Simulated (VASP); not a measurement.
# ZrTi (P4/mmm) in VASP: a series of runs, part 2 of 7

VASP 6.6.1.

**11. Equation of state, LDA, 19.72 Å³/atom**

Contents of INCAR:

```
  PREC = Accurate
  ENCUT = 400
  EDIFF = 1E-6
  ISMEAR = 0
  SIGMA = 0.2
  LREAL = False
  LASPH = True
  NELM = 100
  ALGO = Normal
  ISIF = 2
  LWAVE = False
  LCHARG = False
  ADDGRID = False
```

Contents of KPOINTS:

```
Automatic mesh
0
Gamma
  3 3 2
```

Contents of POSCAR:

```
ZrTi
1.0
    3.0804991639      0.0000000000      0.0000000000
    0.0000000000      3.0804991639      0.0000000000
    0.0000000000      0.0000000000      4.1553604341
Zr Ti
1 1
Direct
    0.5000000000      0.5000000000      0.5000000000
    0.0000000000      0.0000000000      0.0000000000
```

Started as:

```
> cat potpaw_LDA.64/Zr_sv/POTCAR potpaw_LDA.64/Ti/POTCAR > POTCAR
> mpirun -np 1 vasp_std > vasp.out
```

Wall time 2.9 s (1 thread of AMD EPYC 7R13 (Zen 3), shared host); peak memory 0.09 GiB.

These settings aren't checked as converged: the numbers below hold their error.

Results:

```
Free energy            : -17.7058 eV
Pressure               : -6.3 GPa
Band gap on the k mesh : none (metal or under the smearing width)
```

Caveat: the k mesh is coarse (spacing up to 0.76 Å⁻¹), so the values aren't converged.

**12. Equation of state, LDA, 20.94 Å³/atom**

INCAR is that of step 11.

KPOINTS is that of step 11.

Contents of POSCAR:

```
ZrTi
1.0
    3.1427482416      0.0000000000      0.0000000000
    0.0000000000      3.1427482416      0.0000000000
    0.0000000000      0.0000000000      4.2393297329
Zr Ti
1 1
Direct
    0.5000000000      0.5000000000      0.5000000000
    0.0000000000      0.0000000000      0.0000000000
```

Potentials or basis: VASP PAW LDA potentials, release 64 (Zr_sv, Ti).

Started as:

```
> cat potpaw_LDA.64/Zr_sv/POTCAR potpaw_LDA.64/Ti/POTCAR > POTCAR
> mpirun -np 1 vasp_std > vasp.out
```

Wall time 3.7 s (1 thread of AMD EPYC 7R13 (Zen 3), shared host); peak memory 0.1 GiB.

The run converged, but some of its settings lie outside the range that counts as converged, so its numbers aren't taken as properties of the crystal.

Results:

| Property | Result |
| --- | --- |
| Free energy | -17.5725 eV |
| Pressure | -11.2 GPa |
| Band gap on the k mesh | none (metal or under the smearing width) |

Caveat: the k mesh is coarse (spacing up to 0.74 Å⁻¹), so the values aren't converged.

**13. Equation of state, LDA, 19.72 Å³/atom**

INCAR: that of step 12 with these lines changed.

```diff
@@ -1,3 +1,3 @@
   PREC = Accurate
-  ENCUT = 400
+  ENCUT = 500
   EDIFF = 1E-6
```

KPOINTS is that of step 12.

Contents of POSCAR:

```
ZrTi
1.0
    3.0804991639      0.0000000000      0.0000000000
    0.0000000000      3.0804991639      0.0000000000
    0.0000000000      0.0000000000      4.1553604341
Zr Ti
1 1
Direct
    0.5000000000      0.5000000000      0.5000000000
    0.0000000000      0.0000000000      0.0000000000
```

Started as:

```
> cat potpaw_LDA.64/Zr_sv/POTCAR potpaw_LDA.64/Ti/POTCAR > POTCAR
> mpirun -np 1 vasp_std > vasp.out
```

Wall time 4.2 s (1 thread of AMD EPYC 7R13 (Zen 3), shared host); peak memory 0.1 GiB.

The run converged, but some of its settings lie outside the range that counts as converged, so its numbers aren't taken as properties of the crystal.

Results:

| Property | Result |
| --- | --- |
| Free energy | -17.7069 eV |
| Pressure | -6.2 GPa |
| Band gap on the k mesh | none (metal or under the smearing width) |

Caveat: the k mesh is coarse (spacing up to 0.76 Å⁻¹), so the values aren't converged.

**14. Equation of state, LDA, 20.94 Å³/atom**

INCAR is that of step 13.

KPOINTS is that of step 13.

Contents of POSCAR:

```
ZrTi
1.0
    3.1427482416      0.0000000000      0.0000000000
    0.0000000000      3.1427482416      0.0000000000
    0.0000000000      0.0000000000      4.2393297329
Zr Ti
1 1
Direct
    0.5000000000      0.5000000000      0.5000000000
    0.0000000000      0.0000000000      0.0000000000
```

Started as:

```
> cat potpaw_LDA.64/Zr_sv/POTCAR potpaw_LDA.64/Ti/POTCAR > POTCAR
> mpirun -np 1 vasp_std > vasp.out
```

Wall time 4 s (1 thread of AMD EPYC 7R13 (Zen 3), shared host); peak memory 0.1 GiB.

These settings aren't checked as converged: the numbers below hold their error.

Results:

| Quantity | Value |
| --- | --- |
| Free energy | -17.5732 eV |
| Pressure | -11.1 GPa |
| Band gap on the k mesh | none (metal or under the smearing width) |

Caveat: the k mesh is coarse (spacing up to 0.74 Å⁻¹), so the values aren't converged.

**15. Equation of state, LDA, 19.72 Å³/atom**

INCAR: that of step 14 with these lines changed.

```diff
@@ -1,3 +1,3 @@
   PREC = Accurate
-  ENCUT = 500
+  ENCUT = 600
   EDIFF = 1E-6
```

KPOINTS is that of step 14.

Contents of POSCAR:

```
ZrTi
1.0
    3.0804991639      0.0000000000      0.0000000000
    0.0000000000      3.0804991639      0.0000000000
    0.0000000000      0.0000000000      4.1553604341
Zr Ti
1 1
Direct
    0.5000000000      0.5000000000      0.5000000000
    0.0000000000      0.0000000000      0.0000000000
```

Potentials or basis: VASP PAW LDA potentials, release 64 (Zr_sv, Ti).

Started as:

```
> cat potpaw_LDA.64/Zr_sv/POTCAR potpaw_LDA.64/Ti/POTCAR > POTCAR
> mpirun -np 1 vasp_std > vasp.out
```

It took 6.3 s on 1 thread of AMD EPYC 7R13 (Zen 3), shared host; peak memory 0.12 GiB.

The run converged, but some of its settings lie outside the range that counts as converged, so its numbers aren't taken as properties of the crystal.

Results:

```
Free energy            : -17.7067 eV
Pressure               : -6.2 GPa
Band gap on the k mesh : none (metal or under the smearing width)
```

Caveat: the k mesh is coarse (spacing up to 0.76 Å⁻¹), so the values aren't converged.

**16. Equation of state, LDA, 20.94 Å³/atom**

INCAR is that of step 15.

KPOINTS is that of step 15.

Contents of POSCAR:

```
ZrTi
1.0
    3.1427482416      0.0000000000      0.0000000000
    0.0000000000      3.1427482416      0.0000000000
    0.0000000000      0.0000000000      4.2393297329
Zr Ti
1 1
Direct
    0.5000000000      0.5000000000      0.5000000000
    0.0000000000      0.0000000000      0.0000000000
```

Started as:

```
> cat potpaw_LDA.64/Zr_sv/POTCAR potpaw_LDA.64/Ti/POTCAR > POTCAR
> mpirun -np 1 vasp_std > vasp.out
```

It took 6 s on 1 thread of AMD EPYC 7R13 (Zen 3), shared host; peak memory 0.12 GiB.

The run converged, but some of its settings lie outside the range that counts as converged, so its numbers aren't taken as properties of the crystal.

What came out:

- Free energy: -17.5730 eV
- Pressure: -11.1 GPa
- Band gap on the k mesh: none (metal or under the smearing width)

Caveat: the k mesh is coarse (spacing up to 0.74 Å⁻¹), so the values aren't converged.

**17. Equation of state, LDA, 19.72 Å³/atom**

INCAR: that of step 16 with these lines changed.

```diff
@@ -1,3 +1,3 @@
   PREC = Accurate
-  ENCUT = 600
+  ENCUT = 200
   EDIFF = 1E-6
```

Contents of KPOINTS:

```
Automatic mesh
0
Gamma
  5 5 4
```

Contents of POSCAR:

```
ZrTi
1.0
    3.0804991639      0.0000000000      0.0000000000
    0.0000000000      3.0804991639      0.0000000000
    0.0000000000      0.0000000000      4.1553604341
Zr Ti
1 1
Direct
    0.5000000000      0.5000000000      0.5000000000
    0.0000000000      0.0000000000      0.0000000000
```

Started as:

```
> cat potpaw_LDA.64/Zr_sv/POTCAR potpaw_LDA.64/Ti/POTCAR > POTCAR
> mpirun -np 1 vasp_std > vasp.out
```

Wall time 2.8 s (1 thread of AMD EPYC 7R13 (Zen 3), shared host); peak memory 0.08 GiB.

The run converged, but a check on its numbers failed (symmetry, net force, bounds or a known fault of this set-up), so they aren't taken as properties of the crystal.

Caveat: the k mesh is coarse (spacing up to 0.41 Å⁻¹), so the values aren't converged; the cutoff lies under the usual one of these potentials, so the numbers hold a large basis-set error.

**18. Equation of state, LDA, 20.94 Å³/atom**

INCAR is that of step 17.

KPOINTS is that of step 17.

Contents of POSCAR:

```
ZrTi
1.0
    3.1427482416      0.0000000000      0.0000000000
    0.0000000000      3.1427482416      0.0000000000
    0.0000000000      0.0000000000      4.2393297329
Zr Ti
1 1
Direct
    0.5000000000      0.5000000000      0.5000000000
    0.0000000000      0.0000000000      0.0000000000
```

Potentials or basis: VASP PAW LDA potentials, release 64 (Zr_sv, Ti).

Started as:

```
> cat potpaw_LDA.64/Zr_sv/POTCAR potpaw_LDA.64/Ti/POTCAR > POTCAR
> mpirun -np 1 vasp_std > vasp.out
```

Run time: 3 s. Hardware: 1 thread of AMD EPYC 7R13 (Zen 3), shared host; peak memory 0.08 GiB.

The run converged, but a check on its numbers failed (symmetry, net force, bounds or a known fault of this set-up), so they aren't taken as properties of the crystal.

Caveat: the k mesh is coarse (spacing up to 0.40 Å⁻¹), so the values aren't converged; the cutoff lies under the usual one of these potentials, so the numbers hold a large basis-set error.

**19. Equation of state, LDA, 19.72 Å³/atom**

INCAR: that of step 18 with these lines changed.

```diff
@@ -1,3 +1,3 @@
   PREC = Accurate
-  ENCUT = 200
+  ENCUT = 250
   EDIFF = 1E-6
```

KPOINTS is that of step 18.

Contents of POSCAR:

```
ZrTi
1.0
    3.0804991639      0.0000000000      0.0000000000
    0.0000000000      3.0804991639      0.0000000000
    0.0000000000      0.0000000000      4.1553604341
Zr Ti
1 1
Direct
    0.5000000000      0.5000000000      0.5000000000
    0.0000000000      0.0000000000      0.0000000000
```

Started as:

```
> cat potpaw_LDA.64/Zr_sv/POTCAR potpaw_LDA.64/Ti/POTCAR > POTCAR
> mpirun -np 1 vasp_std > vasp.out
```

Run time: 3.3 s. Hardware: 1 thread of AMD EPYC 7R13 (Zen 3), shared host; peak memory 0.08 GiB.

The run converged, but some of its settings lie outside the range that counts as converged, so its numbers aren't taken as properties of the crystal.

Results:

| Item | Value |
| --- | --- |
| Free energy | -17.6937 eV |
| Band gap on the k mesh | none (metal or under the smearing width) |

Caveat: the k mesh is coarse (spacing up to 0.41 Å⁻¹), so the values aren't converged; the cutoff is under 1.25 times the usual one of these potentials, so pressure, stress and relaxed cells hold a basis-set (Pulay) error.

**20. Equation of state, LDA, 20.94 Å³/atom**

INCAR is that of step 19.

KPOINTS is that of step 19.

Contents of POSCAR:

```
ZrTi
1.0
    3.1427482416      0.0000000000      0.0000000000
    0.0000000000      3.1427482416      0.0000000000
    0.0000000000      0.0000000000      4.2393297329
Zr Ti
1 1
Direct
    0.5000000000      0.5000000000      0.5000000000
    0.0000000000      0.0000000000      0.0000000000
```

Started as:

```
> cat potpaw_LDA.64/Zr_sv/POTCAR potpaw_LDA.64/Ti/POTCAR > POTCAR
> mpirun -np 1 vasp_std > vasp.out
```

Wall time 3.4 s (1 thread of AMD EPYC 7R13 (Zen 3), shared host); peak memory 0.08 GiB.

These settings aren't checked as converged: the numbers below hold their error.

What came out:

```yaml
Free_energy: -17.5729 eV
Band_gap_on_the_k_mesh: none (metal or under the smearing width)
```

Caveat: the k mesh is coarse (spacing up to 0.40 Å⁻¹), so the values aren't converged; the cutoff is under 1.25 times the usual one of these potentials, so pressure, stress and relaxed cells hold a basis-set (Pulay) error.

**21. Equation of state, LDA, 19.72 Å³/atom**

INCAR: that of step 20 with these lines changed.

```diff
@@ -1,3 +1,3 @@
   PREC = Accurate
-  ENCUT = 250
+  ENCUT = 200
   EDIFF = 1E-6
```

Contents of KPOINTS:

```
Automatic mesh
0
Gamma
  6 6 5
```

Contents of POSCAR:

```
ZrTi
1.0
    3.0804991639      0.0000000000      0.0000000000
    0.0000000000      3.0804991639      0.0000000000
    0.0000000000      0.0000000000      4.1553604341
Zr Ti
1 1
Direct
    0.5000000000      0.5000000000      0.5000000000
    0.0000000000      0.0000000000      0.0000000000
```

Potentials or basis: VASP PAW LDA potentials, release 64 (Zr_sv, Ti).

Started as:

```
> cat potpaw_LDA.64/Zr_sv/POTCAR potpaw_LDA.64/Ti/POTCAR > POTCAR
> mpirun -np 1 vasp_std > vasp.out
```

Run time: 4 s. Hardware: 1 thread of AMD EPYC 7R13 (Zen 3), shared host; peak memory 0.08 GiB.

The run converged, but a check on its numbers failed (symmetry, net force, bounds or a known fault of this set-up), so they aren't taken as properties of the crystal.

Caveat: the cutoff lies under the usual one of these potentials, so the numbers hold a large basis-set error.

**22. Equation of state, LDA, 20.94 Å³/atom**

INCAR is that of step 21.

KPOINTS is that of step 21.

Contents of POSCAR:

```
ZrTi
1.0
    3.1427482416      0.0000000000      0.0000000000
    0.0000000000      3.1427482416      0.0000000000
    0.0000000000      0.0000000000      4.2393297329
Zr Ti
1 1
Direct
    0.5000000000      0.5000000000      0.5000000000
    0.0000000000      0.0000000000      0.0000000000
```

Started as:

```
> cat potpaw_LDA.64/Zr_sv/POTCAR potpaw_LDA.64/Ti/POTCAR > POTCAR
> mpirun -np 1 vasp_std > vasp.out
```

Wall time 4 s (1 thread of AMD EPYC 7R13 (Zen 3), shared host); peak memory 0.08 GiB.

The run converged, but a check on its numbers failed (symmetry, net force, bounds or a known fault of this set-up), so they aren't taken as properties of the crystal.

Caveat: the cutoff lies under the usual one of these potentials, so the numbers hold a large basis-set error.

**23. Equation of state, LDA, 19.72 Å³/atom**

INCAR: that of step 22 with these lines changed.

```diff
@@ -1,3 +1,3 @@
   PREC = Accurate
-  ENCUT = 200
+  ENCUT = 350
   EDIFF = 1E-6
```

Contents of KPOINTS:

```
Automatic mesh
0
Gamma
  5 5 4
```

Contents of POSCAR:

```
ZrTi
1.0
    3.0804991639      0.0000000000      0.0000000000
    0.0000000000      3.0804991639      0.0000000000
    0.0000000000      0.0000000000      4.1553604341
Zr Ti
1 1
Direct
    0.5000000000      0.5000000000      0.5000000000
    0.0000000000      0.0000000000      0.0000000000
```

Started as:

```
> cat potpaw_LDA.64/Zr_sv/POTCAR potpaw_LDA.64/Ti/POTCAR > POTCAR
> mpirun -np 1 vasp_std > vasp.out
```

Wall time 5.4 s (1 thread of AMD EPYC 7R13 (Zen 3), shared host); peak memory 0.09 GiB.

The run converged, but some of its settings lie outside the range that counts as converged, so its numbers aren't taken as properties of the crystal.

Results:

| Item | Value |
| --- | --- |
| Free energy | -17.7000 eV |
| Pressure | -5.9 GPa |
| Band gap on the k mesh | none (metal or under the smearing width) |

Caveat: the k mesh is coarse (spacing up to 0.41 Å⁻¹), so the values aren't converged.

**24. Equation of state, LDA, 20.94 Å³/atom**

INCAR is that of step 23.

KPOINTS is that of step 23.

Contents of POSCAR:

```
ZrTi
1.0
    3.1427482416      0.0000000000      0.0000000000
    0.0000000000      3.1427482416      0.0000000000
    0.0000000000      0.0000000000      4.2393297329
Zr Ti
1 1
Direct
    0.5000000000      0.5000000000      0.5000000000
    0.0000000000      0.0000000000      0.0000000000
```

Potentials or basis: VASP PAW LDA potentials, release 64 (Zr_sv, Ti).

Started as:

```
> cat potpaw_LDA.64/Zr_sv/POTCAR potpaw_LDA.64/Ti/POTCAR > POTCAR
> mpirun -np 1 vasp_std > vasp.out
```

Run time: 5.2 s. Hardware: 1 thread of AMD EPYC 7R13 (Zen 3), shared host; peak memory 0.09 GiB.

The run converged, but some of its settings lie outside the range that counts as converged, so its numbers aren't taken as properties of the crystal.

Results:

| Quantity | Value |
| --- | --- |
| Free energy | -17.5769 eV |
| Pressure | -10.9 GPa |
| Band gap on the k mesh | none (metal or under the smearing width) |

Caveat: the k mesh is coarse (spacing up to 0.40 Å⁻¹), so the values aren't converged.

**25. Equation of state, LDA, 19.72 Å³/atom**

INCAR: that of step 24 with these lines changed.

```diff
@@ -1,3 +1,3 @@
   PREC = Accurate
-  ENCUT = 350
+  ENCUT = 250
   EDIFF = 1E-6
```

Contents of KPOINTS:

```
Automatic mesh
0
Gamma
  6 6 5
```

Contents of POSCAR:

```
ZrTi
1.0
    3.0804991639      0.0000000000      0.0000000000
    0.0000000000      3.0804991639      0.0000000000
    0.0000000000      0.0000000000      4.1553604341
Zr Ti
1 1
Direct
    0.5000000000      0.5000000000      0.5000000000
    0.0000000000      0.0000000000      0.0000000000
```

Started as:

```
> cat potpaw_LDA.64/Zr_sv/POTCAR potpaw_LDA.64/Ti/POTCAR > POTCAR
> mpirun -np 1 vasp_std > vasp.out
```

It took 4.6 s on 1 thread of AMD EPYC 7R13 (Zen 3), shared host; peak memory 0.08 GiB.

These settings aren't checked as converged: the numbers below hold their error.

What came out:

```
Free energy            : -17.6498 eV
Band gap on the k mesh : none (metal or under the smearing width)
```

Caveat: the cutoff is under 1.25 times the usual one of these potentials, so pressure, stress and relaxed cells hold a basis-set (Pulay) error.

**26. Equation of state, LDA, 20.94 Å³/atom**

INCAR is that of step 25.

KPOINTS is that of step 25.

Contents of POSCAR:

```
ZrTi
1.0
    3.1427482416      0.0000000000      0.0000000000
    0.0000000000      3.1427482416      0.0000000000
    0.0000000000      0.0000000000      4.2393297329
Zr Ti
1 1
Direct
    0.5000000000      0.5000000000      0.5000000000
    0.0000000000      0.0000000000      0.0000000000
```

Started as:

```
> cat potpaw_LDA.64/Zr_sv/POTCAR potpaw_LDA.64/Ti/POTCAR > POTCAR
> mpirun -np 1 vasp_std > vasp.out
```

Wall time 4.5 s (1 thread of AMD EPYC 7R13 (Zen 3), shared host); peak memory 0.08 GiB.

These settings aren't checked as converged: the numbers below hold their error.

What came out:

- Free energy: -17.5311 eV
- Band gap on the k mesh: none (metal or under the smearing width)

Caveat: the cutoff is under 1.25 times the usual one of these potentials, so pressure, stress and relaxed cells hold a basis-set (Pulay) error.

**27. Equation of state, LDA, 19.72 Å³/atom**

INCAR: that of step 26 with these lines changed.

```diff
@@ -1,3 +1,3 @@
   PREC = Accurate
-  ENCUT = 250
+  ENCUT = 400
   EDIFF = 1E-6
```

Contents of KPOINTS:

```
Automatic mesh
0
Gamma
  5 5 4
```

Contents of POSCAR:

```
ZrTi
1.0
    3.0804991639      0.0000000000      0.0000000000
    0.0000000000      3.0804991639      0.0000000000
    0.0000000000      0.0000000000      4.1553604341
Zr Ti
1 1
Direct
    0.5000000000      0.5000000000      0.5000000000
    0.0000000000      0.0000000000      0.0000000000
```

Potentials or basis: VASP PAW LDA potentials, release 64 (Zr_sv, Ti).

Started as:

```
> cat potpaw_LDA.64/Zr_sv/POTCAR potpaw_LDA.64/Ti/POTCAR > POTCAR
> mpirun -np 1 vasp_std > vasp.out
```

Wall time 5.2 s (1 thread of AMD EPYC 7R13 (Zen 3), shared host); peak memory 0.09 GiB.

The run converged, but some of its settings lie outside the range that counts as converged, so its numbers aren't taken as properties of the crystal.

Results:

| Property | Result |
| --- | --- |
| Free energy | -17.7044 eV |
| Pressure | -5.6 GPa |
| Band gap on the k mesh | none (metal or under the smearing width) |

Caveat: the k mesh is coarse (spacing up to 0.41 Å⁻¹), so the values aren't converged.

**28. Equation of state, LDA, 20.94 Å³/atom**

INCAR is that of step 27.

KPOINTS is that of step 27.

Contents of POSCAR:

```
ZrTi
1.0
    3.1427482416      0.0000000000      0.0000000000
    0.0000000000      3.1427482416      0.0000000000
    0.0000000000      0.0000000000      4.2393297329
Zr Ti
1 1
Direct
    0.5000000000      0.5000000000      0.5000000000
    0.0000000000      0.0000000000      0.0000000000
```

Started as:

```
> cat potpaw_LDA.64/Zr_sv/POTCAR potpaw_LDA.64/Ti/POTCAR > POTCAR
> mpirun -np 1 vasp_std > vasp.out
```

It took 6.9 s on 1 thread of AMD EPYC 7R13 (Zen 3), shared host; peak memory 0.1 GiB.

The run converged, but some of its settings lie outside the range that counts as converged, so its numbers aren't taken as properties of the crystal.

Results:

```yaml
Free_energy: -17.5811 eV
Pressure: -10.7 GPa
Band_gap_on_the_k_mesh: none (metal or under the smearing width)
```

Caveat: the k mesh is coarse (spacing up to 0.40 Å⁻¹), so the values aren't converged.

[end of part 2 of 7]
